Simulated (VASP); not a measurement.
# ScHg (Pm-3m) in VASP: notebook

The runs below take ScHg through relaxation of cell and atoms, with PBEsol, PBEsol+D3(BJ).

All numbers are computed with VASP 6.6.1; they aren't measurements. Logs are shortened: lines on timing, memory, paths and dates and some standing lists are left out, and cuts for length are marked.

### Step 1. The cell of the first run

It takes space group Pm-3m (No. 221, cubic). Conventional cell: a = 3.480 Å, b = 3.480 Å, c = 3.480 Å, α = 90.00°, β = 90.00°, γ = 90.00°. Sc (site symmetry m-3m) has 8 Hg at 3.01 Å and 6 Sc at 3.48 Å within 4.0 Å. Within 4.0 Å of Hg (site symmetry m-3m) lie 8 Sc at 3.01 Å and 6 Hg at 3.48 Å.

### Step 2. Relaxation of cell and atoms, PBEsol

The input, INCAR:

```
PREC = Accurate
ENCUT = 500
EDIFF = 1E-7
ISMEAR = 0
SIGMA = 0.05
LREAL = F
LASPH = T
NELM = 120
ALGO = Normal
ISIF = 3
LWAVE = F
LCHARG = F
GGA = PS
IBRION = 2
NSW = 50
EDIFFG = -0.005
GGA_COMPAT = F
NELMIN = 4
```

The input, KPOINTS:

```
Automatic mesh
0
Gamma
  6 6 6
```

The input, POSCAR:

```
ScHg
1.0
    3.4800000000      0.0000000000      0.0000000000
    0.0000000000      3.4800000000      0.0000000000
    0.0000000000      0.0000000000      3.4800000000
Sc Hg
1 1
Direct
    0.5000000000      0.5000000000      0.5000000000
    0.0000000000      0.0000000000      0.0000000000
```

Potentials or basis: VASP PAW PBE potentials, release 64 (Sc_sv, Hg).

Started as:

```console
cat potpaw_PBE.64/Sc_sv/POTCAR potpaw_PBE.64/Hg/POTCAR > POTCAR
mpirun -np 1 vasp_std > vasp.out
```

OUTCAR:

```text
PREC = Accurate
   ENCUT = 500
   EDIFF = 1E-7
   ISMEAR = 0
   LREAL = F
   LASPH = T
   NELM = 120
   ISIF = 3
   GGA = PS
   IBRION = 2
   NSW = 50
   EDIFFG = -0.005
   NELMIN = 4

 ion  position               nearest neighbor table
   1  0.500  0.500  0.500-   2 3.01   2 3.01   2 3.01   2 3.01   2 3.01   2 3.01   2 3.01   2 3.01

   2  0.000  0.000  0.000-   1 3.01   1 3.01   1 3.01   1 3.01   1 3.01   1 3.01   1 3.01   1 3.01

  LATTYP: Found a simple cubic cell.
 ALAT       =     3.4800000000

  Lattice vectors:

 A1 = (   3.4800000000,   0.0000000000,   0.0000000000)
 A2 = (   0.0000000000,   3.4800000000,   0.0000000000)
 A3 = (   0.0000000000,   0.0000000000,   3.4800000000)

Analysis of symmetry for initial positions (statically):
=====================================================================
 Subroutine PRICEL returns:
 Original cell was already a primitive cell.

 Routine SETGRP: Setting up the symmetry group for a
 simple cubic supercell.

 Subroutine GETGRP returns: Found 48 space group operations
 (whereof 48 operations were pure point group operations)
 out of a pool of 48 trial point group operations.

The static configuration has the point symmetry O_h .

Analysis of symmetry for dynamics (positions and initial velocities):
=====================================================================
 Subroutine PRICEL returns:
 Original cell was already a primitive cell.

 Routine SETGRP: Setting up the symmetry group for a
 simple cubic supercell.

 Subroutine GETGRP returns: Found 48 space group operations
 (whereof 48 operations were pure point group operations)
 out of a pool of 48 trial point group operations.

The dynamic configuration has the point symmetry O_h .

 Subroutine INISYM returns: Found 48 space group operations
 (whereof 48 operations are pure point group operations),
 and found     1 'primitive' translations

----------------------------------------------------------------------------------------

                                     Primitive cell

  volume of cell :      42.1442

  direct lattice vectors                    reciprocal lattice vectors
     3.480000000  0.000000000  0.000000000     0.287356322  0.000000000  0.000000000
     0.000000000  3.480000000  0.000000000     0.000000000  0.287356322  0.000000000
     0.000000000  0.000000000  3.480000000     0.000000000  0.000000000  0.287356322

  length of vectors
     3.480000000  3.480000000  3.480000000     0.287356322  0.287356322  0.287356322

  position of ions in fractional coordinates (direct lattice)
     0.500000000  0.500000000  0.500000000
     0.000000000  0.000000000  0.000000000

  ion indices of the primitive-cell ions
   primitive index   ion index
                 1           1
                 2           2

----------------------------------------------------------------------------------------

 KPOINTS: Automatic mesh

Automatic generation of k-mesh.
 Grid dimensions read from file:
 generate k-points for:    6    6    6

 Generating k-lattice:

  Cartesian coordinates                     Fractional coordinates (reciprocal lattice)
     0.047892720  0.000000000  0.000000000     0.166666667  0.000000000  0.000000000
     0.000000000  0.047892720  0.000000000     0.000000000  0.166666667  0.000000000
     0.000000000  0.000000000  0.047892720     0.000000000  0.000000000  0.166666667

  Length of vectors
     0.047892720  0.047892720  0.047892720

  Shift w.r.t. Gamma in fractional coordinates (k-lattice)
     0.000000000  0.000000000  0.000000000

 Subroutine IBZKPT returns following result:
 ===========================================

 Found     20 irreducible k-points:

 Following reciprocal coordinates:
            Coordinates               Weight
  0.000000  0.000000  0.000000      1.000000
  0.166667  0.000000  0.000000      6.000000
  0.333333  0.000000  0.000000      6.000000
  0.500000  0.000000  0.000000      3.000000
  0.166667  0.166667  0.000000     12.000000
  0.333333  0.166667  0.000000     24.000000
[... 12 lines left out ...]
  0.500000  0.500000  0.333333      6.000000
  0.500000  0.500000  0.500000      1.000000
   k-points           NKPTS =     20   k-points in BZ     NKDIM =     20   number of bands    NBANDS=     15
   number of dos      NEDOS =    301   number of ions     NIONS =      2
   total plane-waves  NPLWV =  21952
   dimension x,y,z NGX =    28 NGY =   28 NGZ =   28
   dimension x,y,z NGXF=    56 NGYF=   56 NGZF=   56
   ions per type =               1   1
   NGX,Y,Z   is equivalent  to a cutoff of  13.38, 13.38, 13.38 a.u.
   NGXF,Y,Z  is equivalent  to a cutoff of  26.75, 26.75, 26.75 a.u.
 SYSTEM =  unknown system
   PREC   = accura    normal or accurate (medium, high low for compatibility)
   ISTART =      0    job   : 0-new  1-cont  2-samecut
   ICHARG =      2    charge: 1-file 2-atom 10-const
   ISPIN  =      1    spin polarized calculation?
   LNONCOLLINEAR =      F non collinear calculations
   LSORBIT =      F    spin-orbit coupling
   LASPH  =      T    aspherical Exc in radial PAW
   ENCUT  =  500.0 eV  36.75 Ry    6.06 a.u.   6.34  6.34  6.34*2*pi/ulx,y,z
   NELM   =    120;   NELMIN=  4; NELMDL= -5     # of ELM steps
   EDIFF  = 0.1E-06   stopping-criterion for ELM
   LREAL  =      F    real-space projection
   EDIFFG = -.5E-02   stopping-criterion for IOM
   NSW    =     50    number of steps for IOM
   IBRION =      2    ionic relax: 0-MD 1-quasi-New 2-CG
   NFREE  =      1    steps in history (QN), initial steepest desc. (CG)
   ISIF   =      3    stress and relaxation
   ISYM   =      2    0-nonsym 1-usesym 2-fastsym
   POTIM  = 0.5000    time-step for ionic-motion
   TEBEG  =    0.0;   TEEND  =   0.0 temperature during run
   PSTRESS=    0.0 pullay stress
   NELECT =      23.0000    total number of electrons
   NUPDOWN=      -1.0000    fix difference up-down
   EMIN   =  10.00;   EMAX   =-10.00  energy-range for DOS
   EFERMI =   0.00;   METHOD = LEGACY
   ISMEAR =     0;   SIGMA  =   0.05  broadening in eV -4-tet -1-fermi 0-gaus
   EFERMI_NEDOS =   21; number of points for ismear=-14 and -15
   IALGO  =     38    algorithm
   IMIX   =      4    mixing-type and parameters
     AMIX     =   0.40;   BMIX     =  1.00
     AMIX_MAG =   1.60;   BMIX_MAG =  1.00
  volume/ion in A,a.u.               =      21.07       142.20
  Fermi-wavevector in a.u.,A,eV,Ry     =   1.337842  2.528155 24.352000  1.789822
  Thomas-Fermi vector in A             =   2.466359
   LORBIT       =      0    0 simple, 1 ext, 2 COOP (PROOUT), +10 PAW based schemes
   GGA     = PS    functional components
   LHFCALC =     F    Hartree Fock is set to
   AEXX    =    0.0000 exact exchange contribution
   IVDW    =     0    specifies the selected vdW correction
   LEPSILON=     F    determine dielectric tensor
   LRPA    =     F    only Hartree local field effects (RPA)
 conjugate gradient relaxation of ions
 non-spin polarized calculation
 Gauss-broadening in eV      SIGMA  =   0.05
  energy-cutoff  :      500.00
  volume of cell :       42.14
 maximum number of plane-waves:      1108
 NGX is ok and might be reduce to    28
   NGX = 13   NGY = 13   NGZ = 13

--------------------------------------- Ionic step        1  -------------------------------------------

 number of electron      22.9999997 magnetization

 Free energy of the ion-electron system (eV)
  ---------------------------------------------------
  ext. energy  EPLUGINS =         0.00000000
  ---------------------------------------------------
  free energy    TOTEN  =        -8.27720365 eV

  energy without entropy =       -8.27263447  energy(sigma->0) =       -8.27491906

------------------------ aborting loop because EDIFF is reached ----------------------------------------

  FORCE on cell =-STRESS in cart. coord.  units (eV):
  Direction    XX          YY          ZZ          XY          YZ          ZX
  --------------------------------------------------------------------------------------
  -------------------------------------------------------------------------------------
  Total       -0.2478751     -0.2478751     -0.2478751      0.0000000     -0.0000000     -0.0000000
  in kB       -9.4233611     -9.4233611     -9.4233611      0.0000000     -0.0000000     -0.0000000
  external PRESSURE =      -9.4233611 kB  Pullay stress =       0.0000000 kB
[... 21 lines left out ...]
  energy  without entropy=       -8.2726344720  energy(sigma->0) =       -8.27491906

--------------------------------------- Ionic step        2  -------------------------------------------

 number of electron      22.9999994 magnetization

 E-fermi :   4.6616     XC(G=0): -11.2689

 val. band max:        4.6386164335   @ k =   0.1667   0.1667   0.0000
 cond. band min:       4.6908234108   @ k =   0.1667   0.1667   0.0000
 fundamental gap:      0.0522069773
 Fermi energy:         4.6616036653

 k-point     1 :       0.0000    0.0000    0.0000
  band No.  band energies     occupation
      1     -45.2716      2.00000
      2     -23.9314      2.00000
      3     -23.9314      2.00000
      4     -23.9314      2.00000
      5      -4.1646      2.00000
      6      -3.5102      2.00000
      7      -3.5102      2.00000
      8      -2.6281      2.00000
      9      -2.6281      2.00000
     10      -2.6281      2.00000
     11       4.8944      0.00000
     12       4.8944      0.00000
     13       7.0986      0.00000
     14       7.0986      0.00000
     15       7.0986      0.00000
[... 373 lines left out ...]
  energy  without entropy=       -8.2735668607  energy(sigma->0) =       -8.27578679

--------------------------------------- Ionic step        3  -------------------------------------------

 number of electron      22.9999995 magnetization

 Free energy of the ion-electron system (eV)
  ---------------------------------------------------
  ext. energy  EPLUGINS =         0.00000000
  ---------------------------------------------------
  free energy    TOTEN  =        -8.27857229 eV

  energy without entropy =       -8.27408236  energy(sigma->0) =       -8.27632732

 E-fermi :   4.6054     XC(G=0): -11.2338

 val. band max:        4.5822383457   @ k =   0.1667   0.1667   0.0000
 cond. band min:       4.6332671006   @ k =   0.1667   0.1667   0.0000
 fundamental gap:      0.0510287549
 Fermi energy:         4.6054336816

 k-point     1 :       0.0000    0.0000    0.0000
  band No.  band energies     occupation
      1     -45.3451      2.00000
      2     -24.0043      2.00000
      3     -24.0043      2.00000
      4     -24.0043      2.00000
      5      -4.1788      2.00000
      6      -3.5337      2.00000
      7      -3.5337      2.00000
      8      -2.6662      2.00000
      9      -2.6662      2.00000
     10      -2.6662      2.00000
     11       4.8362      0.00000
     12       4.8362      0.00000
     13       7.0208      0.00000
     14       7.0208      0.00000
     15       7.0208      0.00000
[... 369 lines left out ...]
  FREE ENERGIE OF THE ION-ELECTRON SYSTEM (eV)
  ---------------------------------------------------
  free  energy   TOTEN  =        -8.2785722912 eV

  energy  without entropy=       -8.2740823565  energy(sigma->0) =       -8.27632732

 reached required accuracy - stopping structural energy minimisation
```

Wall time 77 s (1 thread of Intel Xeon 8259CL, shared host); peak memory 0.17 GiB.

What came out:

- Free energy: -8.2786 eV
- Relaxed volume: 20.84 Å³/atom
- Relaxed cell: a = 3.467 Å, b = 3.467 Å, c = 3.467 Å, α = 90.00°, β = 90.00°, γ = 90.00°
- Space group after relaxing (to 0.1 Å): Pm-3m (No. 221)
- Energy gained by relaxing: 0.7 meV/atom
- Ionic steps: 3
- Pressure after relaxing: 0.0 GPa
- Band gap on the k mesh: zero (an odd number of electrons rules out a gap without spin polarisation)

The path:
| step | energy change (eV) | largest force (eV/Å) | pressure (GPa) | volume (Å³) |
| --- | --- | --- | --- | --- |
| 1 | 0.0000 | 0.0000 | -0.94 | 42.14 |
| 2 | -0.0008 | 0.0000 | 0.63 | 41.39 |
| 3 | -0.0014 | 0.0000 | 0.00 | 41.68 |

Final structure:
```yaml
crystal:
  lattice:
    - [3.46728, 0.00000, 0.00000]
    - [0.00000, 3.46728, 0.00000]
    - [0.00000, 0.00000, 3.46728]
  atoms:
    - { symbol: Sc, position: [0.50000, 0.50000, 0.50000] }
    - { symbol: Hg, position: [0.00000, 0.00000, 0.00000] }
```

Caveat: the PAW data sets were made with another functional, which shifts forces and pressure a little; spin-orbit coupling is left out, which moves the levels of the heavy elements.

### Step 3. Relaxation of cell and atoms, PBEsol+D3(BJ)

The input, INCAR:

```
ALGO     = Normal         # electronic algorithm
EDIFF    = 1E-7           # SCF threshold, eV
EDIFFG   = -0.005         # ionic threshold
ENCUT    = 500            # plane-wave cutoff, eV
GGA      = PS             # functional
GGA_COMPAT= False        
IBRION   = 2              # ionic algorithm
ISIF     = 3              # what is computed and relaxed
ISMEAR   = 0              # smearing method
IVDW     = 12             # dispersion correction
LASPH    = True           # aspherical terms in the spheres
LCHARG   = False          # write CHGCAR
LREAL    = False          # projectors in reciprocal space
LWAVE    = False          # write WAVECAR
NELM     = 120            # most SCF steps
NELMIN   = 4            
NSW      = 50             # ionic steps
PREC     = Accurate       # precision mode
SIGMA    = 0.05           # smearing width, eV
```

The input, KPOINTS:

```
k-points
0
Gamma
  6 6 6
```

POSCAR is that of step 2.

Potentials or basis: VASP PAW PBE potentials, release 64 (Sc_sv, Hg).

Started as:

```console
cat potpaw_PBE.64/Sc_sv/POTCAR potpaw_PBE.64/Hg/POTCAR > POTCAR
mpirun -np 1 vasp_std > vasp.out
```

It took 92 s on 1 thread of Intel Xeon 8259CL, shared host; peak memory 0.18 GiB.

The run converged. Its results:

| Property | Result |
| --- | --- |
| Free energy | -9.2461 eV |
| Relaxed volume | 19.99 Å³/atom |
| Relaxed cell | a = 3.420 Å, b = 3.420 Å, c = 3.420 Å, α = 90.00°, β = 90.00°, γ = 90.00° |
| Space group after relaxing (to 0.1 Å) | Pm-3m (No. 221) |
| Energy gained by relaxing | 16.5 meV/atom |
| Ionic steps | 3 |
| Pressure after relaxing | 0.0 GPa |
| Band gap on the k mesh | zero (an odd number of electrons rules out a gap without spin polarisation) |
| Dispersion energy per atom | -0.494 eV |

Step by step:
```csv
step,energy change (eV),largest force (eV/Å),pressure (GPa),volume (Å³)
1,0.0000,0.0000,-4.63,42.14
2,-0.0156,0.0000,3.97,38.54
3,-0.0329,0.0000,-0.02,39.99
```

Final structure:
```yaml
crystal:
  lattice:
    - [3.41961, 0.00000, 0.00000]
    - [0.00000, 3.41961, 0.00000]
    - [0.00000, 0.00000, 3.41961]
  atoms:
    - { symbol: Sc, position: [0.50000, 0.50000, 0.50000] }
    - { symbol: Hg, position: [0.00000, 0.00000, 0.00000] }
```

Levels at points of the mesh, in eV from the Fermi level:
```
           k point  band 8  band 9  band 10  band 11  band 12  band 13  band 14  band 15
(0.00, 0.00, 0.00)   -7.38   -7.38    -7.38     0.24     0.24     2.55     2.55     2.55
(0.50, 0.00, 0.00)   -7.62   -7.29    -5.21    -4.15    -0.18     0.72     0.72     2.30
(0.50, 0.50, 0.00)   -7.77   -6.83    -4.24    -1.14    -1.14     0.55     2.12     2.12
(0.50, 0.50, 0.50)   -6.81   -6.81    -2.04    -2.04    -2.04    -0.82     3.12     3.12
```

Caveat: the PAW data sets were made with another functional, which shifts forces and pressure a little; spin-orbit coupling is left out, which moves the levels of the heavy elements.
